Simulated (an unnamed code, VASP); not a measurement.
# Cross-check of HfS2 between VASP and the unnamed code

Wanted: the spread between two codes on one cell, functional and k mesh. Of the first pair: The structure shown is the start of the unnamed-code relaxation below; VASP solves that cell, so the two are compared at the walk's first step.

Program: the unnamed code. Level of theory: plane waves, with VASP 6.6.1 beside it; PBE. Results are calculated unless marked as measured.

## 1. The starting structure

The cell holds 3 atoms: 1 Hf and 2 S. Cell: a = 3.551 Å, b = 3.551 Å, c = 29.611 Å, α = 90.0°, β = 90.0°, γ = 120.0°. Vacuum lies along c. The height across the vacuum is the one that the program set for its solve, not the one typed.

## 2. The unnamed code: relaxation, PBE

The unnamed code runs on its default PAW (the set named soft_2) files.

The two programs are compared at the cell with which this relaxation starts, whose forces are those of its first step.

Input file input.yaml:

```yaml
crystal:
  lattice:
    - [3.5507349665, 2.9e-09, 0.0]
    - [-1.7753674857, 3.0750266816, 0.0]
    - [0.0, 0.0, 18.80316428]
  atoms:
    - { symbol: Hf, position: [0.0, 0.0, 0.50009571] }
    - { symbol: S, position: [0.6666666667, 0.3333333333, 0.57725939] }
    - { symbol: S, position: [0.3333333333, 0.6666666667, 0.42274061] }
  periodic: [true, true, false]
kpoints:
  mp_grid: { grid: [7, 7, 1] }
scf:
  occupations: { method: fermi_dirac, width: 0.05 }
hamiltonian:
  xc: pbe
output:
  forces: true
  stress: true
relax:
  f_tol: 0.02
  max_steps: 50
  cell: {}
```

The run is started by

```sh
$ dft run input.yaml --threads 2 --pin off --max-ram 5120MiB --backend cpu --events-out ev --progress --plain --runs-dir out
```

Numbers of over 12 decimals in the logs are rounded to 6 here.

What it wrote:

```text
Warning: crystal.periodic: the lattice vector that does not repeat stood 0.000° off the slab's normal, 18.803 Å along it as the deck builds it. The run solves the slab on a vector along the normal, 29.611 Å long, with every atom where it was (on the deck's vector they left 15.90 Å outside them, and the widest stretch free of ions among them is 1.45 Å). A fractional position that the run reports is one of the run's ce [...]
crystal.periodic: the lattice vector that does not repeat stood 0.000° off the slab's normal, 18.803 Å along it as the deck builds it. The run solves the slab on a vector along the normal, 29.611 Å long, with every atom where it was (on the deck's vector they left 15.90 Å outside them, and the widest stretch free of ions among them is 1.45 Å). A fractional position that the run reports is one of the run's cell, which [...]
Engine: dft, x86_64-unknown-linux-gnu
Pseudopotentials: kind: paw
Pseudopotential: Hf, paw, valence charge 26, recommended cutoff 420 eV (normal), Hf.paw
Pseudopotential: S, paw, valence charge 6, recommended cutoff 420 eV (normal), S.paw
Functional definition: PBE
  parameter kappa = 0.804
  parameter beta = 0.066725
  exchange = pbe_x(kappa = kappa, mu = beta*pi^2/3)
  correlation = pbe_c(beta = beta)
Crystal: 3 atoms, lattice volume = 323.310 Å³
Basis set: ecut = 420 eV, 6273 PW (Γ), exchange–correlation on 48×48×400 points (8 copies of the dense FFT grid, shifted against one another)
Bands: 23, of which v1, the nominal top of the filled ones, is band 19 counted from 1 (18 counted from 0)
Symmetry: 6 space group operations
Space group: P3m1 (ITA 156), of the structure as read, at distance tolerance 6.9e-5 Å
k-points: 8 of 49 (time reversal used)
Non-local potential: Hf, projectors of the file, l = 0: 3, l = 1: 2, l = 2: 2, l = 3: 3
Non-local potential: S, projectors of the file, l = 0: 2, l = 1: 2, l = 2: 2
PAW form: soft (Blöchl's): semilocal exchange-correlation on the pseudo side does not see the compensation charge
PAW one-centre angular grid: Hf, 590 points (default); XC on 64 Gauss nodes
PAW one-centre angular grid: S, 110 points (default); XC on 64 Gauss nodes
Initial density: superposition of atomic densities (neutral atoms: chi_scale 0, normalization atom), corrected by the library's trained network
Initial wavefunctions: pseudopotential atomic-orbital guess
Functional: x = pbe(κ = 0.804, μ = 0.219515), c = pbe(β = 0.066725)
SCF iter   1: F=—  HF=-17530.124998 eV  |F-HF|=—  |Δ(HF+E_count)|=         —  Δρ=7.02e-4  dr2=3.28e-3  ethr=1.77e-3  ⟨swp⟩=13.4  Hψ=1389  notcnv=0
preconditioner: auto → none  [insulator: Δε(μ)=1.087 eV  Ē_g=11.772 eV  σ=0.050 eV  W_gap=1.00  n_scr=16 (ndim 8)  ℏωp=11.3 eV  f_vac=0.782  D(μ)=0.00/eV (n_scr^D=0)  ε∞_Penn≈1.9]
[...]
SCF iter   7: F=—  HF=-17530.196676 eV  |F-HF|=—  |Δ(HF+E_count)|=   1.19e-6  Δρ=1.71e-5  dr2=4.43e-7  ethr=1.20e-8  ⟨swp⟩=3.0  Hψ=414  notcnv=0
SCF iter   8: F=-17530.196676 eV  HF=-17530.196676 eV  |F-HF|=4.71e-8  |Δ(HF+E_count)|=   9.00e-8  Δρ=6.30e-6  dr2=7.87e-8  ethr=7.89e-10  ⟨swp⟩=6.8  Hψ=960  notcnv=0
SCF 2 converged in 8 iterations: F = -17530.196676 eV  dr2 = 7.87e-8
relax step   2: F+E_penalty+E_count = -17530.19667629 eV  Δ(F+E_penalty+E_count) = -7.106e-2 eV  max|allowed force component| = 2.264e-1 eV/Å  Δτ_max = 0.0151 Å  P = -0.357 N/m  Ω = 341.238 Å³  energy of the carried Pulay correction = -5.380e-4 eV  fix = [c, alpha, beta]  reactions: c -0.000 N/m  (8 SCF iters, dr2 threshold 3.00e-7 eV, accepted)
[...]
relax step   3: F+E_penalty+E_count = -17530.19851426 eV  Δ(F+E_penalty+E_count) = -1.838e-3 eV  max|allowed force component| = 1.215e-1 eV/Å  Δτ_max = 0.0392 Å  P = -0.111 N/m  Ω = 345.129 Å³  energy of the carried Pulay correction = -6.509e-4 eV  fix = [c, alpha, beta]  reactions: c -0.000 N/m  (8 SCF iters, dr2 threshold 3.00e-7 eV, accepted)
[...]
relax step   4: F+E_penalty+E_count = -17530.20105664 eV  Δ(F+E_penalty+E_count) = -2.542e-3 eV  max|allowed force component| = 1.141e-3 eV/Å  Δτ_max = 0.0172 Å  P = -0.024 N/m  Ω = 342.405 Å³  energy of the carried Pulay correction = -5.720e-4 eV  fix = [c, alpha, beta]  reactions: c -0.000 N/m  (7 SCF iters, dr2 threshold 3.00e-7 eV, accepted)
[...]
relax step   5: F+E_penalty+E_count = -17530.20165794 eV  Δ(F+E_penalty+E_count) = -6.013e-4 eV  max|allowed force component| = 1.401e-3 eV/Å  Δτ_max = 0.0000 Å  P = -0.022 N/m  Ω = 342.405 Å³  fix = [c, alpha, beta]  reactions: c -0.000 N/m  stress off target by 2.20e-2 N/m on what of the cell is left free  SCF on the basis re-selected at this cell (its energy is not comparable with the rows above)  (8 SCF iters)
basis re-selected at this cell: Δ(F+E_penalty+E_count) = -6.013e-4 eV, ΔP = +0.002 N/m vs the last step (what re-selecting the basis moved, of the pressure what is left beyond the Pulay correction that the steps carried, after the strain that the cell walked since its last selection, with what the two solves' SCF thresholds leave and, on support functions, any second-order correction that the steps lacked; it is no measure of the basis error at this ecutwfc). The dense FFT grid was sized anew with the basis: this SCF ran on 25×25×200 points, the steps before it on 24×24×200, so part of this shift can come from that change (see relax.cell in the input reference). [rest of the remark cut]
SCF converged after 8 iterations
Free energy (F): -17530.201658 eV
Harris-Foulkes:  -17530.201658 eV  (|F-HF|=7.06e-10)
Internal energy: -17530.201658 eV  (E = F + TS)
E sigma→0 (E₀):  -17530.201658 eV
Entropy (-TS):   -0.000000 eV (-0.000 meV/atom)
Fermi energy:    -5.764047 eV
--- Per-component energies (eV) ---
  E_band       = -791.644510
  E_kinetic    = 632.977060
  E_local      = -77656.204211  (includes V_loc(G=0)·N_el)
  E_nonlocal   = -1187.019840
  E_hartree    = 38221.486823
  E_xc         = -493.539951
  E_vxc        = -440.009993  (∫ρ·V_xc dr)
  E_paw        = -8127.181563  (= ΣΔE_a)
  E_vpaw       = 1415.638938  (= ΣTr[D̂ρ^β])
  E_aug_tail   = 0.000002  (compensation charges beyond the density's cutoff)
  E_ewald      = 31079.280022
  E_smearing   = -0.000000  (= −TS)
  E_closure    = 0.000000  (closes the sum)
  Σ components = -17530.201658   (vs F -17530.201658, Δ=0.00e0)
--- Forces (eV/Å), atoms counted from 1 ---
  atom   1  Hf     0.00000000    -0.00000000     0.00058437
  atom   2  S     -0.00000000     0.00000000    -0.00140099
  atom   3  S      0.00000000    -0.00000000     0.00081675
  max |Σ_I F_I| component: 1.26e-7 eV/Å
--- 2D stress c σ (N/m, compression-positive) ---
       -0.022001      -0.000000      -0.000000
       -0.000000      -0.022001      -0.000000
       -0.000000      -0.000000      -0.000000
  P = ½ c Tr σ = -0.0220 N/m
--- Relaxed structure (4 steps of the walk, 4 accepted, 1 SCFs on fresh bases) ---
  F+E_penalty+E_count = -17530.20165794 eV   max|allowed force component| = 1.401e-3 eV/Å   (the final SCF, on the basis selected at the relaxed cell)
  cell:  # Å, volume = 342.4050 Å³
    - [3.654088, 2.9478870404420775e-9, 0]
    - [-1.827044, 3.164533, 0]
    - [0, 0, 29.610884]
  atoms:
    - { symbol: Hf, position: [0, 0, 0.317524] }
    - { symbol: S, position: [0.666667, 0.333333, 0.366327] }
    - { symbol: S, position: [0.333333, 0.666667, 0.268723] }
```

Elapsed: 12 s, on 2 threads of Intel Xeon Platinum 8488C (Sapphire Rapids), shared host; peak memory 0.53 GiB.

## 3. VASP: single point, PBE, start cell, pair 1

The same cell, functional, mesh and smearing now go to VASP, with its own data sets.

Lines of VASP's logs that name or quote its potential files are left out.

Input file INCAR:

```
SYSTEM = HfS2
PREC = Accurate
ENCUT = 400
EDIFF = 1E-06
NELM = 120
ISMEAR = -1
SIGMA = 0.05
LREAL = .FALSE.
ALGO = Normal
GGA = PE
NBANDS = 17
LASPH = .TRUE.
LORBIT = 11
LWAVE = .FALSE.
LCHARG = .FALSE.
ISIF = 2
LDIPOL = .TRUE.
IDIPOL = 3
DIPOL = 0.5 0.5 0.318
LVHAR = .TRUE.
GGA_COMPAT = .FALSE.
EFERMI = MIDGAP
NELMDL = -8
```

Input file POSCAR:

```
HfS2
1.0
    3.5507350000      0.0000000000      0.0000000000
   -1.7753670000      3.0750270000      0.0000000000
    0.0000000000      0.0000000000     29.6108840000
Hf S
1 2
Direct
    0.0000000000      0.0000000000      0.3175650548
    0.6666664789      0.3333333333      0.3665646389
    0.3333332395      0.6666666667      0.2684438938
```

Input file KPOINTS:

```
Automatic mesh
0
Gamma
7 7 1
0 0 0
```

PAW data sets: Hf_pv and S (PBE family, release 64).

The run is started by

```sh
$ mpirun -np 1 vasp_std
```

What it wrote:

```text
[banner, memory and clock lines left out]
running    1 mpi-ranks, on    1 nodes
 distrk:  each k-point on    1 cores,    1 groups
 distr:  one band on    1 cores,    1 groups

 POSCAR found type information on POSCAR HfS
 POSCAR found :  2 types and       3 ions
 LDA part: xc-table for (Slater+PW92), standard interpolation
 POSCAR, INCAR and KPOINTS ok, starting setup
 FFT: planning ... GRIDC
 FFT: planning ... GRID_SOFT
 FFT: planning ... GRID
 WAVECAR not read
 entering main loop
       N       E                     dE             d eps       ncg     rms          rms(c)
DAV:   1     0.107596881706E+03    0.10760E+03   -0.81952E+03   336   0.736E+02
DAV:   2    -0.102761484660E+02   -0.11787E+03   -0.11393E+03   353   0.166E+02
DAV:   3    -0.243577828345E+02   -0.14082E+02   -0.14038E+02   382   0.571E+01
DAV:   4    -0.245700986536E+02   -0.21232E+00   -0.21180E+00   383   0.891E+00
DAV:   5    -0.245761163223E+02   -0.60177E-02   -0.60159E-02   407   0.141E+00
DAV:   6    -0.245763210945E+02   -0.20477E-03   -0.20475E-03   384   0.260E-01
DAV:   7    -0.245763313161E+02   -0.10222E-04   -0.10221E-04   424   0.555E-02
DAV:   8    -0.245763317931E+02   -0.47692E-06   -0.47710E-06   360   0.112E-02    0.537E+01
DAV:   9    -0.229732354145E+02    0.16031E+01   -0.44874E+00   323   0.103E+01    0.390E+01
DAV:  10    -0.229861032234E+02   -0.12868E-01   -0.24425E+00   363   0.884E+00    0.830E+00
DAV:  11    -0.228560821794E+02    0.13002E+00   -0.57216E-01   347   0.430E+00    0.269E+00
DAV:  12    -0.228542755342E+02    0.18066E-02   -0.45843E-02   399   0.126E+00    0.524E-01
DAV:  13    -0.228538873668E+02    0.38817E-03   -0.44440E-03   383   0.350E-01    0.450E-01
DAV:  14    -0.228534399111E+02    0.44746E-03   -0.66375E-04   407   0.138E-01    0.115E-01
[...]
DAV:  19    -0.228539628211E+02   -0.54435E-04   -0.27739E-06   347   0.598E-03    0.178E-02
DAV:  20    -0.228540238282E+02   -0.61007E-04   -0.22925E-06   333   0.497E-03    0.283E-03
DAV:  21    -0.228540452981E+02   -0.21470E-04   -0.74684E-07   318   0.306E-03    0.366E-03
DAV:  22    -0.228540684185E+02   -0.23120E-04   -0.94737E-07   252   0.256E-03    0.237E-03
DAV:  23    -0.228540713725E+02   -0.29540E-05   -0.47472E-08   327   0.758E-04    0.237E-03
DAV:  24    -0.228540793966E+02   -0.80241E-05   -0.34007E-07   288   0.137E-03    0.602E-04
DAV:  25    -0.228540804750E+02   -0.10784E-05   -0.24710E-08   312   0.491E-04    0.151E-03
DAV:  26    -0.228540813749E+02   -0.89998E-06   -0.63326E-09   301   0.315E-04
   1 F= -.22854081E+02 E0= -.22854080E+02  d E =-.254526E-05
```

(Part 1 of 2 ends here.)

[Lines on the potential files, build, host, timing and source positions are cut from VASP's logs without a mark.]

[Logs are printed without paths, hosts, clocks, repeated set-up lines and the standing remarks that a program may print on its own settings, such as how far it seeks lower states.]

[Hosts, paths, dates, database ids (printed as entryN), source tags and the programs' standing remarks are cut or masked in the printed files.]

[VASP runs that did not converge can be left out without a line of their own.]
